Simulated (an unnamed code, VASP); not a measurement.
# Cross-check of Sn between VASP and the unnamed code, part 3 of 3

Aim: how closely do two programs agree when they are given the same cell, functional and k mesh? The structure shown is the end of the unnamed-code relaxation below.

VASP 6.6.1 and the unnamed code.

So far: The structure; the unnamed code: relaxation, PBEsol; VASP: single point, PBEsol.

### 3. VASP: single point, PBEsol (continued)

Level of this step: PBEsol; plane waves and PAW (Sn_d) (VASP).

Numbers of over 12 decimals in the logs are rounded to 6 here.

From OUTCAR (step 3):

```text
ion  position               nearest neighbor table
   1  0.500  0.500  0.500-   2 2.79   2 2.80   2 2.80   2 2.80
   2  0.750  0.750  0.750-   1 2.79   1 2.80   1 2.80   1 2.80

  LATTYP: Found a body centered tetragonal cell.
 ALAT       =     4.4390473922
 C/A-ratio  =     1.5314887817

 Subroutine GETGRP returns: Found  4 space group operations
 (whereof  2 operations were pure point group operations)

The static configuration has the point symmetry C_1h.
 The point group associated with its full space group is C_2h.

   k-points           NKPTS =   1728   k-points in BZ     NKDIM =   1728   number of bands    NBANDS=     20

   dimension x,y,z NGX =    36 NGY =   36 NGZ =   32
   dimension x,y,z NGXF=    72 NGYF=   72 NGZF=   64

   ENCUT  =  500.0 eV  36.75 Ry    6.06 a.u.   8.44  8.44  8.09*2*pi/ulx,y,z

   NELECT =      28.0000    total number of electrons

 k-points in reciprocal lattice and weights: Points of the shifted mesh
   0.04166667  0.04166667  0.04166667       0.001
   0.04166667  0.04166667  0.12500000       0.001
   0.04166667  0.04166667  0.20833333       0.001
   0.04166667  0.04166667  0.29166667       0.001
   0.04166667  0.04166667  0.37500000       0.001
   0.04166667  0.04166667  0.45833333       0.001
   0.04166667  0.04166667  0.54166667       0.001
   0.04166667  0.04166667  0.62500000       0.001
   0.04166667  0.04166667  0.70833333       0.001
[...]
0.95833333  0.95833333  0.87500000       0.001
   0.95833333  0.95833333  0.95833333       0.001

 average (electrostatic) potential at core
       1-101.1288       2-101.1288

 E-fermi :   5.8016

 k-point     1 :       0.0417    0.0417    0.0417
  band No.  band energies     occupation
    ...
      9     -15.5284      2.00000
     10     -15.5242      2.00000
     11      -5.0361      2.00000
     12       4.7341      2.00000
     13       5.4888      2.00000
     14       5.9446      0.00000
     15       6.0998      0.00000
     16       7.8153      0.00000
     17       7.8281      0.00000
     18       8.1624      0.00000
    ...

 k-point     2 :       0.0417    0.0417    0.1250
  band No.  band energies     occupation
    ...
      9     -15.5275      2.00000
     10     -15.5115      2.00000
     11      -4.9405      2.00000
     12       3.9163      2.00000
     13       5.0552      2.00000
     14       5.8924      0.00000
     15       6.4772      0.00000
     16       7.8497      0.00000
     17       7.9311      0.00000
     18       8.7856      0.00000
    ...

 k-point     3 :       0.0417    0.0417    0.2083
  band No.  band energies     occupation
    ...
     10     -15.4951      2.00000
     11      -4.7111      2.00000
     12       2.6443      2.00000
     13       4.7206      2.00000
     14       5.6357      2.00000
     15       6.4031      0.00000
     16       8.3143      0.00000
     17       8.3440      0.00000
     18       9.5749      0.00000
     19      11.8612      0.00000
    ...

  Total        1.1776869      1.1776869     -0.0347477     -0.0027586     -0.0239519     -0.0239518
  in kB       28.1700255     28.1700255     -0.8311578     -0.0659850     -0.5729249     -0.5729231
  external PRESSURE =      18.5029644 kB  Pullay stress =       0.0000000 kB

  energy-cutoff  :      500.00
  volume of cell :       66.98
      direct lattice vectors                 reciprocal lattice vectors
     0.000000000  3.138880513  3.399175641    -0.159292460  0.159292460  0.147094488
     3.138880513  0.000000000  3.399175641     0.159292460 -0.159292460  0.147094488
     3.138880513  3.138880513  0.000000000     0.159292460  0.159292460 -0.147094488

 POSITION                                       TOTAL-FORCE (eV/Angst)
 -----------------------------------------------------------------------------------
      3.13849      3.13849      3.39921        -0.000469     -0.000469     -0.000556
      4.70871      4.70871      5.09873         0.000469      0.000469      0.000556
 -----------------------------------------------------------------------------------
    total drift:                               -0.000000     -0.000000      0.000000

  FREE ENERGIE OF THE ION-ELECTRON SYSTEM (eV)
  ---------------------------------------------------
  free  energy   TOTEN  =        -8.4183654182 eV

  energy  without entropy=       -8.4183638815  energy(sigma->0) =       -8.41836465

 total charge
# of ion       s       p       d       tot
------------------------------------------
    1        1.162   1.228   9.973  12.363
    2        1.162   1.228   9.973  12.363
--------------------------------------------------
tot          2.324   2.456  19.946  24.725

[... 3 further parts left out ...]
```

The run ends at a pressure of 1.85 GPa, with forces up to 8.7e-4 eV/Å.

### 4. Comparison

Known differences besides the potentials themselves: the cutoff is 420 eV in the unnamed code and 500 eV in VASP; the unnamed code makes its cores anew for this functional, VASP keeps those of its PBE data sets; the unnamed code's pressure holds a Pulay correction, VASP's none. Total energies have different zeros and are not compared.

The two programs side by side:

```tsv
quantity	unnamed code	VASP	difference
pressure (GPa)	1.92	1.85	+0.07
```

### 5. Results

```json
{"difference in pressure (single point, PBEsol)": "0.070 GPa"}
```

**Reading.** The difference in pressure is 0.070 GPa (single point, PBEsol), within the 1 GPa picked in this series as the mark of a large difference. How closely two codes agree says nothing of how well the functional describes the real material.

Run times and hardware (PBEsol, Sn, 2 atoms, k-mesh 12×12×12), on shared hosts:

| program | run | cutoff | hardware | wall time |
| --- | --- | --- | --- | --- |
| VASP | SCF | 500 eV | 2 MPI ranks of Intel Xeon at 2.60GHz (Ice Lake) | not given |
| unnamed code | cell relaxation | 420 eV | 4 threads of Intel Xeon Platinum 8581C at 2.30GHz (Emerald Rapids) | 14 s |

[Lines on the potential files, build, host, timing and source positions are cut from VASP's logs without a mark.]

[Logs are printed without paths, hosts, clocks, repeated set-up lines and the standing remarks that a program may print on its own settings, such as how far it seeks lower states.]

[Hosts, paths, dates, database ids (printed as entryN), source tags and the programs' standing remarks are cut or masked in the printed files.]

[VASP runs that did not converge can be left out without a line of their own.]
